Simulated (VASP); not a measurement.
# CaS (Oldhamite): Ca into a neighbouring Ca vacancy, part 4 of 4

Aim: the barrier for one hop in CaS (Oldhamite): Ca into a neighbouring Ca vacancy. The start is a cell from a database of measured crystal structures.

VASP 6.6.1; PBE; plane waves and PAW (Ca_pv, S).

So far. Step 3 (Relax the start): The run ended after 6 ionic steps, 0.097 eV below its first step, once the forces on the free atoms met EDIFFG = -0.05. Step 4 (Relax the end): The run ended after 7 ionic steps, 0.111 eV below its first step, once the forces on the free atoms met EDIFFG = -0.05.

The database entry behind the starting cell differs from later determinations by our own check (0.1 to 0.3 % short, probably kX units), so it need not match the best structure at ambient conditions.

## 5. Nudged elastic band

Images on a straight line between the ends relax across the path, while springs keep them spaced along it.

File INCAR:

```
SYSTEM = Ca7S8
PREC = Normal
ENCUT = 280
EDIFF = 1E-05
NELM = 120
ISMEAR = 0
SIGMA = 0.05
LREAL = Auto
ALGO = Fast
GGA = PE
NBANDS = 67
LWAVE = .FALSE.
LCHARG = .FALSE.
IMAGES = 3
SPRING = -5
IBRION = 1
POTIM = 0.3
NSW = 60
EDIFFG = -0.05
ISYM = 0
ISIF = 0
```

File POSCAR:

```
Ca7S8
1.0
    0.0000000000      5.7099766538      5.7099766538
    5.7099766538      0.0000000000      5.7099766538
    5.7099766538      5.7099766538      0.0000000000
Ca S
7 8
Direct
    0.0001784208      0.0007646868      0.4997429443
    0.0008449106      0.4987685786      0.9993323514
    0.0002717186      0.5004218373      0.4980594821
    0.5003041230      0.0004673901      0.9985097990
    0.5011403557      0.9995987249      0.4984102114
    0.5002056605      0.5003027152      0.9999898232
    0.4983748100      0.5013955825      0.5000565314
    0.2509818482      0.2498824065      0.2487829453
    0.2569562683      0.2562160659      0.7420906020
    0.2562724637      0.7444585316      0.2562516219
    0.2555488589      0.7440970613      0.7444569125
    0.7434443738      0.2570686876      0.2568917399
    0.7422900485      0.2584719715      0.7420300875
    0.7436339990      0.7428651046      0.2553254640
    0.7509128931      0.7496125142      0.7492142312
```

File KPOINTS:

```
Automatic mesh
0
Gamma
2 2 2
0 0 0
```

File 00/POSCAR:

```
Ca7S8
1.0
    0.0000000000      5.7099766538      5.7099766538
    5.7099766538      0.0000000000      5.7099766538
    5.7099766538      5.7099766538      0.0000000000
Ca S
7 8
Direct
    0.0001784208      0.0007646868      0.4997429443
    0.0008449106      0.4987685786      0.9993323514
    0.0002717186      0.5004218373      0.4980594821
    0.5003041230      0.0004673901      0.9985097990
    0.5011403557      0.9995987249      0.4984102114
    0.5002056605      0.5003027152      0.9999898232
    0.4983748100      0.5013955825      0.5000565314
    0.2509818482      0.2498824065      0.2487829453
    0.2569562683      0.2562160659      0.7420906020
    0.2562724637      0.7444585316      0.2562516219
    0.2555488589      0.7440970613      0.7444569125
    0.7434443738      0.2570686876      0.2568917399
    0.7422900485      0.2584719715      0.7420300875
    0.7436339990      0.7428651046      0.2553254640
    0.7509128931      0.7496125142      0.7492142312
```

File 01/POSCAR:

```
Ca7S8
1.0
    0.0000000000      5.7099766538      5.7099766538
    5.7099766538      0.0000000000      5.7099766538
    5.7099766538      5.7099766538      0.0000000000
Ca S
7 8
Direct
    0.0000202188      0.0004481528      0.3750344484
    0.0005160620      0.4989234859      0.9997590406
    0.0001313768      0.5001343956      0.4988523180
    0.5000835200      0.0002418648      0.9990561014
    0.5006616534      0.9995723136      0.4991470960
    0.4999547696      0.5000687864      1.0001109705
    0.4985904579      0.5008616613      0.5002186728
    0.2521328902      0.2512638314      0.2478256937
    0.2551295207      0.2544837440      0.7443735385
    0.2563468182      0.7438962903      0.2531070888
    0.2555411191      0.7437880075      0.7476954550
    0.7431818506      0.2568916895      0.2536124790
    0.7423053914      0.2578874766      0.7458942366
    0.7450806864      0.7444997376      0.2543309386
    0.7490370094      0.7479972602      0.7512423661
```

File 02/POSCAR:

```
Ca7S8
1.0
    0.0000000000      5.7099766538      5.7099766538
    5.7099766538      0.0000000000      5.7099766538
    5.7099766538      5.7099766538      0.0000000000
Ca S
7 8
Direct
   -0.0001379832      0.0001316189      0.2503259526
    0.0001872135      0.4990783932      1.0001857298
   -0.0000089649      0.4998469538      0.4996451538
    0.4998629170      0.0000163394      0.9996024038
    0.5001829511      0.9995459024      0.4998839807
    0.4997038788      0.4998348576      1.0002321178
    0.4988061058      0.5003277401      0.5003808141
    0.2532839322      0.2526452562      0.2468684420
    0.2533027732      0.2527514222      0.7466564750
    0.2564211727      0.7433340490      0.2499625556
    0.2555333794      0.7434789537      0.7509339974
    0.7429193274      0.2567146915      0.2503332181
    0.7423207343      0.2573029816      0.7497583857
    0.7465273739      0.7461343706      0.2533364132
    0.7471611258      0.7463820062      0.7532705010
```

File 03/POSCAR:

```
Ca7S8
1.0
    0.0000000000      5.7099766538      5.7099766538
    5.7099766538      0.0000000000      5.7099766538
    5.7099766538      5.7099766538      0.0000000000
Ca S
7 8
Direct
   -0.0002961853     -0.0001849151      0.1256174567
   -0.0001416351      0.4992333004      1.0006124189
   -0.0001493067      0.4995595121      0.5004379897
    0.4996423139     -0.0002091859      1.0001487062
    0.4997042488      0.9995194912      0.5006208654
    0.4994529879      0.4996009289      1.0003532652
    0.4990217537      0.4997938189      0.5005429555
    0.2544349741      0.2540266811      0.2459111904
    0.2514760256      0.2510191004      0.7489394114
    0.2564955272      0.7427718077      0.2468180225
    0.2555256396      0.7431698999      0.7541725399
    0.7426568043      0.2565376934      0.2470539572
    0.7423360772      0.2567184867      0.7536225348
    0.7479740614      0.7477690037      0.2523418878
    0.7452852422      0.7447667522      0.7552986358
```

File 04/POSCAR:

```
Ca7S8
1.0
    0.0000000000      5.7099766538      5.7099766538
    5.7099766538      0.0000000000      5.7099766538
    5.7099766538      5.7099766538      0.0000000000
Ca S
7 8
Direct
   -0.0004543873     -0.0005014490      0.0009089608
   -0.0004704836      0.4993882077      1.0010391081
   -0.0002896485      0.4992720704      0.5012308256
    0.4994217109     -0.0004347112      1.0006950086
    0.4992255465      0.9994930799      0.5013577500
    0.4992020970      0.4993670001      1.0004744125
    0.4992374016      0.4992598977      0.5007050969
    0.2555860161      0.2554081060      0.2449539388
    0.2496492780      0.2492867785      0.7512223479
    0.2565698817      0.7422095664      0.2436734894
    0.2555178998      0.7428608461      0.7574110824
    0.7423942811      0.2563606953      0.2437746963
    0.7423514201      0.2561339918      0.7574866839
    0.7494207488      0.7494036367      0.2513473624
    0.7434093585      0.7431514982      0.7573267707
```

PAW data sets: Ca_pv and S (PBE family, release 64).

Run with:

```console
mpirun -np 3 vasp_std
```

The log of the run:

```text
[banner, memory and clock lines left out]
running    3 mpi-ranks, on    1 nodes
 each image running on    1 cores
[...]
01/POSCAR found :  2 types and      15 ions
 LDA part: xc-table for (Slater+PW92), standard interpolation
[...]
00/POSCAR found :  2 types and      15 ions
[...]
04/POSCAR found :  2 types and      15 ions
 POSCAR, INCAR and KPOINTS ok, starting setup
[...]
entering main loop
       N       E                     dE             d eps       ncg     rms          rms(c)
DAV:   1     0.116967243575E+04    0.11697E+04   -0.24325E+04  1208   0.155E+03
DAV:   2     0.255817088261E+03   -0.91386E+03   -0.88834E+03  1072   0.475E+02
DAV:   3    -0.369391164070E+02   -0.29276E+03   -0.28571E+03  1384   0.211E+02
DAV:   4    -0.726845713113E+02   -0.35745E+02   -0.35365E+02  1536   0.808E+01
[...]
RMM:  13    -0.718283672214E+02   -0.41507E-03   -0.13814E-03  1530   0.153E-01    0.941E-02
RMM:  14    -0.718286252078E+02   -0.25799E-03   -0.68557E-04  1542   0.926E-02    0.317E-02
RMM:  15    -0.718286308788E+02   -0.56711E-05   -0.19766E-04  1488   0.581E-02    0.417E-02
WARNING in EDDRMM: call to ZHEGV failed, returncode =   8  4     47
RMM:  16    -0.718286444277E+02   -0.13549E-04   -0.68443E-05  1296   0.286E-02    0.131E-02
RMM:  17    -0.718286451123E+02   -0.68460E-06   -0.25415E-05   880   0.220E-02
   1 F= -.71828645E+02 E0= -.71817929E+02  d E =-.718286E+02
[... from here on, the cycles between the ionic steps are left out ...]
   2 F= -.72430014E+02 E0= -.72420776E+02  d E =-.601369E+00
[...]
WARNING in EDDRMM: call to ZHEGV failed, returncode =   6  3     44
   6 F= -.72926506E+02 E0= -.72917440E+02  d E =-.515720E-01
[...]
WARNING in EDDRMM: call to ZHEGV failed, returncode =   6  3     44
WARNING in EDDRMM: call to ZHEGV failed, returncode =   8  4     43
[...]
WARNING in EDDRMM: call to ZHEGV failed, returncode =   8  4     49
[...]
WARNING in EDDRMM: call to ZHEGV failed, returncode =   6  3     41
  11 F= -.72983576E+02 E0= -.72972065E+02  d E =-.825173E-02
[...]
WARNING in EDDRMM: call to ZHEGV failed, returncode =   6  3     45
[...]
WARNING in EDDRMM: call to ZHEGV failed, returncode =   6  3     42
[...]
WARNING in EDDRMM: call to ZHEGV failed, returncode =   8  4     51
[...]
WARNING in EDDRMM: call to ZHEGV failed, returncode =   8  4     35
  16 F= -.73039634E+02 E0= -.73027887E+02  d E =-.549450E-02
[...]
WARNING in EDDRMM: call to ZHEGV failed, returncode =   6  3     47
  21 F= -.73105370E+02 E0= -.73093627E+02  d E =-.790747E-02
[...]
WARNING in EDDRMM: call to ZHEGV failed, returncode =   6  3     46
[...]
WARNING in EDDRMM: call to ZHEGV failed, returncode =   8  4     34
[...]
WARNING in EDDRMM: call to ZHEGV failed, returncode =   6  3     40
[...]
WARNING in EDDRMM: call to ZHEGV failed, returncode =   6  3     46
  26 F= -.73156507E+02 E0= -.73145000E+02  d E =-.162477E-01
[...]
WARNING in EDDRMM: call to ZHEGV failed, returncode =   6  3     34
[...]
WARNING in EDDRMM: call to ZHEGV failed, returncode =   8  4     52
[...]
WARNING in EDDRMM: call to ZHEGV failed, returncode =   6  3     40
WARNING in EDDRMM: call to ZHEGV failed, returncode =   6  3     41
[...]
WARNING in EDDRMM: call to ZHEGV failed, returncode =   8  4     47
[...]
WARNING in EDDRMM: call to ZHEGV failed, returncode =   8  4     40
[...]
WARNING in EDDRMM: call to ZHEGV failed, returncode =   8  4     34
  31 F= -.73195189E+02 E0= -.73183910E+02  d E =-.147579E-01
[...]
WARNING in EDDRMM: call to ZHEGV failed, returncode =   6  3     42
[...]
WARNING in EDDRMM: call to ZHEGV failed, returncode =   6  3     48
  36 F= -.73408835E+02 E0= -.73398126E+02  d E =-.969234E-01
[...]
WARNING in EDDRMM: call to ZHEGV failed, returncode =   6  3     30
  41 F= -.73443816E+02 E0= -.73433028E+02  d E =0.225176E-01
[...]
WARNING in EDDRMM: call to ZHEGV failed, returncode =   6  3     34
[...]
WARNING in EDDRMM: call to ZHEGV failed, returncode =   6  3     38
[...]
WARNING in EDDRMM: call to ZHEGV failed, returncode =   8  4     43
  46 F= -.73425707E+02 E0= -.73414945E+02  d E =0.266641E-02
[...]
WARNING in EDDRMM: call to ZHEGV failed, returncode =   6  3     49
WARNING in EDDRMM: call to ZHEGV failed, returncode =   8  4     52
  51 F= -.73423621E+02 E0= -.73412852E+02  d E =-.135138E-02
[...]
WARNING in EDDRMM: call to ZHEGV failed, returncode =   6  3     49
[...]
WARNING in EDDRMM: call to ZHEGV failed, returncode =   6  3     38
[...]
WARNING in EDDRMM: call to ZHEGV failed, returncode =   6  3     52
[...]
WARNING in EDDRMM: call to ZHEGV failed, returncode =   6  3     45
[...]
WARNING in EDDRMM: call to ZHEGV failed, returncode =   6  3     50
  56 F= -.73409011E+02 E0= -.73398258E+02  d E =-.169918E-02
[...]
WARNING in EDDRMM: call to ZHEGV failed, returncode =   6  3     35
  59 F= -.73419063E+02 E0= -.73408281E+02  d E =-.448148E-02
  60 F= -.73419203E+02 E0= -.73408422E+02  d E =-.140134E-03
 BRION: g(F)=  0.354E-02 g(S)=  0.000E+00 retain N=  4 mean eig= 2.52
 eig:   6.103  3.091  0.450  0.450
```

Elapsed: 67 min, on 3 MPI ranks of AMD EPYC 7R43, shared host; peak memory 0.69 GiB.

Parts of OUTCAR (step 5):

```text
  tangential force (eV/A)        -0.997198
  left and right image   2.175139  2.184861 A

  tangential force (eV/A)        -0.984205
  left and right image   2.183230  2.194614 A

 k-point     1 :       0.0000    0.0000    0.0000
  band No.  band energies     occupation
    ...
     46       1.4807      2.00000
     47       1.5046      2.00000
     48       1.5130      2.00000
     49       1.6557      2.00000
     50       1.6939      2.00000
     51       2.2646      0.00000
     52       2.2659      0.00000
     53       2.2941      0.00000
     54       5.0059      0.00000
     55       5.0257      0.00000
    ...

 POSITION                                       TOTAL-FORCE (eV/Angst)
 -----------------------------------------------------------------------------------
      2.11583      2.11826     -0.01767         0.638726      0.637532      0.001617
      8.31090      5.30419      2.89772        -0.107901      0.013482     -0.067119
      5.30551      2.60135      2.77990         0.008870     -0.106141      0.066358
      5.30550      8.31032      2.89500         0.009761     -0.104869     -0.063835
      8.31096      5.30440      8.49071        -0.107734      0.012014      0.065307
      2.41102      2.41221      5.69250         0.035743      0.035792      0.000446
      5.41663      5.42239      5.69520        -0.120137     -0.128086     -0.002764
      2.45189      2.45066      2.78871         0.013521      0.017351      0.081145
      5.44945      5.44928      2.86457        -0.112911     -0.109769      0.100297
      5.16669      2.67266      5.69243         0.150374     -0.187798      0.001445
      8.17562      5.27591      5.69454        -0.084293     -0.043311     -0.001103
      2.66795      5.16866      5.69392        -0.183926      0.149096      0.002033
      5.27482      8.18268      5.69269        -0.042428     -0.094582      0.002876
      5.44934      5.44938      8.52614        -0.112743     -0.110216     -0.107534
      8.16129      8.16000      8.59584         0.015077      0.019504     -0.079170
 -----------------------------------------------------------------------------------
    total drift:                                0.013751      0.010584      0.007022

  FREE ENERGIE OF THE ION-ELECTRON SYSTEM (eV)
  ---------------------------------------------------
  free  energy   TOTEN  =       -73.4192033925 eV

  energy  without entropy=      -73.3976411143  energy(sigma->0) =      -73.40842225

  tangential force (eV/A)        -0.984466
  left and right image   2.183406  2.194857 A

[... 5 parts as in an earlier step ...]

[... 10 further parts left out ...]
[key lines of the parts left out:]
E-fermi :   2.0105
```

CONTCAR:

```
Ca7S8
   1.00000000000000
     0.0000000000000000    5.7099766538000001    5.7099766538000001
     5.7099766538000001    0.0000000000000000    5.7099766538000001
     5.7099766538000001    5.7099766538000001    0.0000000000000000
  Ca              S
     7     8
Direct
    -0.0013346391239959   -0.0017601491100721    0.3723106421215744
    -0.0095439028373311    0.5170280236091687    0.9384778884702113
     0.0066327973135970    0.4802174167149862    0.4489466407604113
     0.5166245177011118   -0.0096172711329311    0.9387796385448330
     0.4802249820400223    1.0067712930198076    0.4487447946221332
     0.4985729470589785    0.4983657686910596   -0.0761182893378339
     0.4992104886588182    0.4982018909400266    0.4504243721410506
     0.2440889845415117    0.2443042724023697    0.1851007937157115
     0.2508247598837354    0.2508531031874316    0.7035197381819236
     0.2800705695504180    0.7168559273099134    0.1879978873566159
     0.2447323120807473    0.7525644303219330    0.6792480807367572
     0.7175712418234702    0.2796164753370576    0.1876267726663147
     0.7531161389057667    0.2438566325292491    0.6799334288555069
     0.7466030418484153    0.7465968255663951    0.2077572717613110
     0.7525905465757394    0.7528168450788203    0.6764875061795868
```

The band used up its steps before its forces met the threshold, so no barrier is taken from it.

## 6. Summary of results

```json
{
 "result": "none"
}
```

In words: The session ends without its result: «nudged elastic band» used up its steps.

[Lines on the potential files, build, host, timing and source positions are cut from VASP's logs without a mark.]

[Logs are printed without paths, hosts, clocks, repeated set-up lines and the standing remarks that a program may print on its own settings, such as how far it seeks lower states.]

[Hosts, paths, dates, database ids (printed as entryN), source tags and the programs' standing remarks are cut or masked in the printed files.]

[Runs that stopped without an error message from VASP are left out.]
